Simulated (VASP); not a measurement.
Write the native input for VASP 6.6.1 that does the following.

* Task: single point
* Functional: r2SCAN
* Potentials or basis: VASP PAW PBE potentials, release 64 (Sr_sv, Mg)
* Cutoff: 520 eV
* k mesh: 12 × 12 × 12
* Occupations: gaussian, width 0.15 eV
* Spin: no spin polarisation
* Dipole correction: no
* Further INCAR settings: ALGO = Normal; EDIFF = 1e-07; NBANDS = 13

The system is SrMg.

```xyz
2
Lattice="3.9000 0.0000 0.0000 0.0000 3.9000 0.0000 0.0000 0.0000 3.9000" Properties=species:S:1:pos:R:3 pbc="T T T"
Sr    1.5125    1.9500    1.9500
Mg    0.0000    0.0000    0.0000
```

This cell differs from its parent crystal: all Sr atoms moved +0.438 Å, as atom 1 towards its neighbour atom 1 (Sr) at 3.900 Å.

One way to write it, as run:

POSCAR

```
SrMg
1.0
    3.9000000000      0.0000000000      0.0000000000
    0.0000000000      3.9000000000      0.0000000000
    0.0000000000      0.0000000000      3.9000000000
Sr Mg
1 1
Direct
    0.3878205128      0.5000000000      0.5000000000
    0.0000000000      0.0000000000      0.0000000000
```

INCAR.step1

```
ALGO = Normal
EDIFF = 1E-4
ENCUT = 520
GGA = PE
ISMEAR = 0
LASPH = True
LCHARG = False
LREAL = False
LWAVE = True
NBANDS = 13
NELM = 100
PREC = Accurate
SIGMA = 0.15
```

INCAR.step2

```
ALGO = Normal
EDIFF = 1E-7
ENCUT = 520
ISIF = 2
ISMEAR = 0
ISTART = 1
LASPH = True
LCHARG = True
LELF = True
LMIXTAU = True
LREAL = False
LVHAR = True
LWAVE = False
METAGGA = R2SCAN
NBANDS = 13
NELM = 100
PREC = Accurate
SIGMA = 0.15
```

KPOINTS

```
k-points
0
Gamma
  12 12 12
```

Potentials or basis: VASP PAW PBE potentials, release 64 (Sr_sv, Mg).

The run is started by

```console
$ cat potpaw_PBE.64/Sr_sv/POTCAR potpaw_PBE.64/Mg/POTCAR > POTCAR
$ cp INCAR.step1 INCAR
$ mpirun -np 1 vasp_std > vasp.out
$ cp INCAR.step2 INCAR
$ mpirun -np 1 vasp_std > vasp.out
```

It gave:

The pressure is 8.0 GPa and the largest force is 1.453 eV/Å. The band gap on the k mesh is zero (bands 6 and 7 overlap by 1.54 eV).

Caveat: the cell differs from its parent crystal (all Sr atoms moved +0.438 Å, as atom 1 towards its neighbour atom 1 (Sr) at 3.900 Å); the cell stands under pressure; the PAW data sets were made with another functional, which shifts forces and pressure a little.

Wall time 4.4 min on 1 thread of Intel(R) Xeon(R) Platinum 8488C (Sapphire Rapids) (shared host), peak memory 0.31 GiB.
